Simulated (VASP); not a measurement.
# ScCuO2 (P6_3/mmc) in VASP: settings compared

One crystal, ScCuO2, is run at these levels: PBEsol+D3, rev-vdW-DF2, vdW-DF2; tasks: density of states, band structure, equation of state.

All numbers are computed with VASP 6.6.1; they aren't measurements. Logs are shortened: lines on timing, memory, paths and dates and some standing lists are left out, and cuts for length are marked.

### Step 1. The structure

The structure is hexagonal, space group P6_3/mmc (No. 194). The conventional cell has a = 3.215 Å, b = 3.215 Å, c = 11.386 Å, α = 90.00°, β = 90.00°, γ = 120.00°. Around Cu (site symmetry -6m2) lie 2 O at 1.83 Å. Sc (site symmetry -3m) has 6 O at 2.12 Å as nearest neighbours. Around O (site symmetry 3m) lie 1 Cu at 1.83 Å.

### Step 2. Density of states, PBEsol+D3

run.py

```python
from ase.calculators.vasp import Vasp
from ase.dft.dos import DOS
from ase.spacegroup import crystal

atoms = crystal(
    ['Cu', 'Sc', 'O'],
    basis=[[0.6666666667, 0.3333333333, 0.75], [0.0, 0.0, 0.0], [0.6666666667, 0.3333333333, 0.91072]],
    spacegroup=194,
    setting=1,
    cellpar=[3.2146, 3.2146, 11.3857, 90.0, 90.0, 120.0],
    primitive_cell=True,
)
calc = Vasp(
    directory='calc',
    xc='pbesol',
    pp='PBE',
    setups='gw',
    prec='Accurate',
    encut=600,
    ediff=0.0001,
    ismear=0,
    sigma=0.05,
    lreal=False,
    lasph=True,
    nelm=100,
    algo='Normal',
    isif=2,
    lwave=False,
    lcharg=False,
    lmaxmix=4,
    ivdw=11,
    lorbit=11,
    imix=1,
    amix=0.4,
    kpts=[10, 10, 3],
    gamma=True,
)
atoms.calc = calc

print('energy (eV):', atoms.get_potential_energy())
print('free energy (eV):', atoms.get_potential_energy(force_consistent=True))
print('forces (eV/A):')
print(atoms.get_forces())
print('stress (eV/A^3, Voigt):', atoms.get_stress())
print('Fermi level (eV):', calc.get_fermi_level())
dos = DOS(calc, width=0.05, window=(-10, 10), npts=201)
print('E - E_F (eV), DOS (1/eV)')
for e, g in zip(dos.get_energies(), dos.get_dos()):
    print(f'{e:8.3f} {g:10.4f}')
```

Potentials or basis: VASP PAW PBE potentials, release 64 (Cu_sv_GW, Sc_sv_GW, O_GW).

Command:

```sh
> python run.py
```

The program printed:

```text
energy (eV): -68.35884075
free energy (eV): -68.35884075
forces (eV/A):
[[-0.         -0.          0.        ]
 [ 0.         -0.          0.        ]
 [ 0.         -0.          0.        ]
 [ 0.         -0.          0.        ]
 [-0.          0.         -0.12217933]
 [ 0.         -0.         -0.12217933]
 [ 0.         -0.          0.12217933]
 [ 0.          0.          0.12217933]]
stress (eV/A^3, Voigt): [ 0.04711671  0.04711671  0.0610333  -0.         -0.          0.        ]
Fermi level (eV): 5.01807117
E - E_F (eV), DOS (1/eV)
 -10.000     0.0000
  -9.900     0.0000
  -9.800     0.0000
  -9.700     0.0000
  -9.600     0.0000
  -9.500     0.0000
[... 193 lines left out ...]
   9.900     0.0000
  10.000     0.0000
```

Wall time 5.9 min (1 thread of AMD EPYC 9R14 (Zen 4), shared host); peak memory 0.34 GiB.

These settings aren't checked as converged (typed here: EDIFF = 0.0001; IMIX = 1; AMIX = 0.4): the numbers below hold their error.

What came out:

```yaml
Free_energy: -68.3588 eV
Pressure: -8.3 GPa
Largest_force: 0.122 eV/Å
Band_gap_on_the_k_mesh: 2.32 eV, direct
Valence_electrons_inside_the_program's_atomic_spheres: Cu 17.58; Sc 8.56; O 4.96
Dispersion_energy_per_atom: -0.153 eV
```

Caveat: the PAW data sets were made with another functional, which shifts forces and pressure a little; an odd mesh through Γ misses points on the zone boundary, where band edges often lie.

### Step 3. Band structure, rev-vdW-DF2

INCAR

```
SYSTEM = ScCuO2
PREC     = Accurate       ! precision mode
ENCUT    = 520            ! plane-wave cutoff, eV
EDIFF    = 1E-6           ! SCF threshold, eV
ISMEAR   = -1             ! smearing method
SIGMA    = 0.1            ! smearing width, eV
LREAL    = .False.        ! projectors in reciprocal space
LASPH    = .True.         ! aspherical terms in the spheres
NELM     = 80             ! most SCF steps
ALGO     = Normal         ! electronic algorithm
ISIF     = 2              ! what is computed and relaxed
LWAVE    = .False.        ! write WAVECAR
LCHARG   = .False.        ! write CHGCAR
LMAXMIX  = 4              ! l up to which the mixer works
GGA      = MK             ! functional
LUSE_VDW = .True.       
AGGAC    = 0.0          
PARAM1   = 0.1234       
PARAM2   = 0.711357     
ZAB_VDW  = -1.8867
```

KPOINTS

```
Automatic mesh
0
Gamma
  10 10 3
  0 0 0
```

POSCAR

```
ScCuO2
3.2146
    1.000000000000      0.000000000000      0.000000000000
   -0.500000000000      0.866025403783      0.000000000000
    0.000000000000      0.000000000000      3.541871461457
Cu Sc O
2 2 4
Direct
    0.6666666667      0.3333333333      0.7500000000
    0.3333333333      0.6666666667      0.2500000000
    0.0000000000      0.0000000000      0.0000000000
    0.0000000000      0.0000000000      0.5000000000
    0.6666666667      0.3333333333      0.9107200000
    0.3333333333      0.6666666667      0.4107200000
    0.6666666667      0.3333333333      0.5892800000
    0.3333333333      0.6666666667      0.0892800000
```

KPOINTS_OPT

```
path GMKGALHA,LM,KH
10
line-mode
reciprocal
 0.0000000000  0.0000000000  0.0000000000  G
 0.5000000000  0.0000000000  0.0000000000  M

 0.5000000000  0.0000000000  0.0000000000  M
 0.3333333333  0.3333333333  0.0000000000  K

 0.3333333333  0.3333333333  0.0000000000  K
 0.0000000000  0.0000000000  0.0000000000  G

 0.0000000000  0.0000000000  0.0000000000  G
 0.0000000000  0.0000000000  0.5000000000  A

 0.0000000000  0.0000000000  0.5000000000  A
 0.5000000000  0.0000000000  0.5000000000  L

 0.5000000000  0.0000000000  0.5000000000  L
 0.3333333333  0.3333333333  0.5000000000  H

 0.3333333333  0.3333333333  0.5000000000  H
 0.0000000000  0.0000000000  0.5000000000  A

 0.5000000000  0.0000000000  0.5000000000  L
 0.5000000000  0.0000000000  0.0000000000  M

 0.3333333333  0.3333333333  0.0000000000  K
 0.3333333333  0.3333333333  0.5000000000  H
```

Potentials or basis: VASP PAW PBE potentials, release 64 (Cu, Sc_sv, O).

Command:

```sh
> cat potpaw_PBE.64/Cu/POTCAR potpaw_PBE.64/Sc_sv/POTCAR potpaw_PBE.64/O/POTCAR > POTCAR
> mpirun -np 1 vasp_std > vasp.out
```

It took 4.9 min on 1 thread of AMD EPYC 9R14 (Zen 4), shared host; peak memory 0.53 GiB.

Results (log left out):

| Item | Value |
| --- | --- |
| Free energy | -44.2267 eV |
| Pressure | 1.4 GPa |
| Largest force | 0.022 eV/Å |
| Band gap on the k mesh | 2.41 eV, direct |
| Band gap along the path | 2.41 eV, direct |

Forces in eV/Å, atoms in the order of the input:
```
Cu   0.000  0.000  0.000
Cu   0.000  0.000  0.000
Sc   0.000  0.000  0.000
Sc   0.000  0.000  0.000
O    0.000  0.000 -0.022
O    0.000  0.000 -0.022
O    0.000  0.000  0.022
O    0.000  0.000  0.022
```

Stress tensor (GPa, compression positive):
```
1.11 0.00 0.00
0.00 1.11 0.00
0.00 0.00 1.96
```

Levels at the corners of the path, in eV from the valence-band top:
```tsv
point	band 30	band 31	band 32	band 33	band 34	band 35	band 36	band 37	band 38	band 39
Γ	-1.26	-0.88	-0.88	-0.21	-0.21	2.60	3.46	3.46	3.47	3.47
M	-0.72	-0.50	-0.47	-0.18	0.00	2.41	3.06	3.58	3.81	4.20
M	-0.72	-0.50	-0.47	-0.18	0.00	2.41	3.06	3.58	3.81	4.20
K	-0.77	-0.74	-0.33	-0.03	-0.03	2.98	3.51	4.13	4.13	4.22
K	-0.77	-0.74	-0.33	-0.03	-0.03	2.98	3.51	4.13	4.13	4.22
Γ	-1.26	-0.88	-0.88	-0.21	-0.21	2.60	3.46	3.46	3.47	3.47
Γ	-1.26	-0.88	-0.88	-0.21	-0.21	2.60	3.46	3.46	3.47	3.47
A	-1.27	-0.49	-0.49	-0.49	-0.49	3.25	3.26	3.47	3.47	3.47
A	-1.27	-0.49	-0.49	-0.49	-0.49	3.25	3.26	3.47	3.47	3.47
L	-0.76	-0.59	-0.59	-0.04	-0.04	2.66	2.66	3.77	3.77	4.57
L	-0.76	-0.59	-0.59	-0.04	-0.04	2.66	2.66	3.77	3.77	4.56
H	-0.80	-0.52	-0.52	-0.01	-0.01	3.21	3.21	4.14	4.14	4.21
H	-0.80	-0.52	-0.52	-0.01	-0.01	3.21	3.21	4.14	4.14	4.21
A	-1.27	-0.49	-0.49	-0.49	-0.49	3.25	3.25	3.47	3.47	3.47
L	-0.76	-0.59	-0.59	-0.04	-0.04	2.66	2.66	3.77	3.77	4.56
M	-0.72	-0.50	-0.47	-0.18	0.00	2.41	3.06	3.58	3.81	4.20
K	-0.77	-0.74	-0.33	-0.03	-0.03	2.98	3.51	4.13	4.13	4.22
H	-0.80	-0.52	-0.52	-0.01	-0.01	3.21	3.21	4.14	4.14	4.21
```

Caveat: the PAW data sets were made with another functional, which shifts forces and pressure a little.

### Step 4. Equation of state, vdW-DF2

run.py

```python
from ase.calculators.vasp import Vasp
from ase.eos import EquationOfState
from ase.io import Trajectory
from ase.io import read
from ase.units import GPa

atoms = read('POSCAR')
calc = Vasp(
    directory='calc',
    xc='vdw-df2',
    pp='PBE',
    setups={'base': 'minimal', 'O': '_h'},
    prec='Accurate',
    encut=900,
    ediff=1e-06,
    ismear=0,
    sigma=0.1,
    lreal=False,
    lasph=True,
    nelm=100,
    algo='Normal',
    isif=2,
    lwave=False,
    lcharg=False,
    kpts=[10, 10, 3],
    gamma=True,
)
atoms.calc = calc
cell = atoms.cell.copy()
volumes, energies = [], []
traj = Trajectory('eos.traj', 'w')
for x in [0.94, 0.96, 0.98, 1.0, 1.02, 1.04, 1.06]:
    atoms.set_cell(cell * x ** (1 / 3), scale_atoms=True)
    volumes.append(atoms.get_volume())
    energies.append(atoms.get_potential_energy())
    traj.write(atoms)
    print(f'{x:5.2f} {volumes[-1]:12.5f} {energies[-1]:14.6f}')

v0, e0, B = EquationOfState(volumes, energies, eos='murnaghan').fit()
print(f'V0 = {v0:.4f} A^3, E0 = {e0:.6f} eV, B = {B / GPa:.2f} GPa')
```

Edit POSCAR of step 3 so:

```diff
@@ -1,6 +1,6 @@
 ScCuO2
-3.2146
-    1.000000000000      0.000000000000      0.000000000000
-   -0.500000000000      0.866025403783      0.000000000000
-    0.000000000000      0.000000000000      3.541871461457
+1.0
+    3.2146000000      0.0000000000      0.0000000000
+   -1.6073000000      2.7839252630      0.0000000000
+    0.0000000000      0.0000000000     11.3857000000
 Cu Sc O
```

Potentials or basis: VASP PAW PBE potentials, release 64 (Cu, Sc_sv, O_h).

Command:

```sh
> python run.py
```

The program printed:

```text
<dir> UserWarning: vdW has been enabled, however no location for the vdw_kernel.bindat file has been specified. Set ASE_VASP_VDW environment variable to copy the vdW kernel.
  warnings.warn(
 0.94     95.77940     -40.332543
 0.96     97.81726     -40.606779
 0.98     99.85512     -40.824868
 1.00    101.89298     -40.992418
 1.02    103.93084     -41.114143
 1.04    105.96870     -41.194445
 1.06    108.00656     -41.237266
<dir> UserWarning: The minimum volume of your fit is not in your volumes.  You may not have a minimum in your dataset!
  warnings.warn(
V0 = 109.5646 A^3, E0 = -41.246757 eV, B = 134.20 GPa
```

OUTCAR:

```text
ENCUT = 900.000000
   EDIFF = 1.00e-06
   GGA = ML
   PREC = Accurate
   ISIF = 2
   ISMEAR = 0
   NELM = 100
   LASPH = .TRUE.
   LREAL = .FALSE.
[... 1280 lines left out ...]
      1.63882      0.94618      6.84095         0.000000     -0.000000     -0.145533
     -0.00000      1.89235      1.03645        -0.000000     -0.000000     -0.145533
 -----------------------------------------------------------------------------------
    total drift:                               -0.000000      0.000000     -0.000000

  FREE ENERGIE OF THE ION-ELECTRON SYSTEM (eV)
  ---------------------------------------------------
  free  energy   TOTEN  =       -41.2372656352 eV

  energy  without entropy=      -41.2372656352  energy(sigma->0) =      -41.23726564

Total vdW correction in eV:     12.4796509
```

INCAR:

```text
AGGAC = 0.000000
ENCUT = 900.000000
SIGMA = 0.100000
ZAB_VDW = -1.886700
EDIFF = 1.00e-06
ALGO = Normal
GGA = ML
PREC = Accurate
ISIF = 2
ISMEAR = 0
NELM = 100
LASPH = .TRUE.
LCHARG = .FALSE.
LUSE_VDW = .TRUE.
LWAVE = .FALSE.
LREAL = .FALSE.
```

Run time: 37 min. Hardware: 1 thread of AMD EPYC 9R14 (Zen 4), shared host; peak memory 1.1 GiB.

What came out:

| Quantity | Value |
| --- | --- |
| Equilibrium volume | 13.70 Å³/atom (rough: see the caveat) |
| Bulk modulus at fixed shape and positions | 133 GPa (rough) |

Energy against volume, from the lowest point:
```csv
volume (Å³/atom),energy (meV/atom)
11.972,113.09
12.227,78.81
12.482,51.55
12.737,30.61
12.991,15.39
13.246,5.35
13.501,0.00
```

Caveat: the cutoff is under 1.25 times the usual one of these potentials, so pressure, stress and relaxed cells hold a basis-set (Pulay) error; the minimum lies near or beyond the end of the volumes run; the cell was scaled at fixed shape and fractional positions, which overstates the stiffness of a crystal with free parameters, most of all of layers and chains; the PAW data sets were made with another functional, which shifts forces and pressure a little; the run has no spin polarisation.
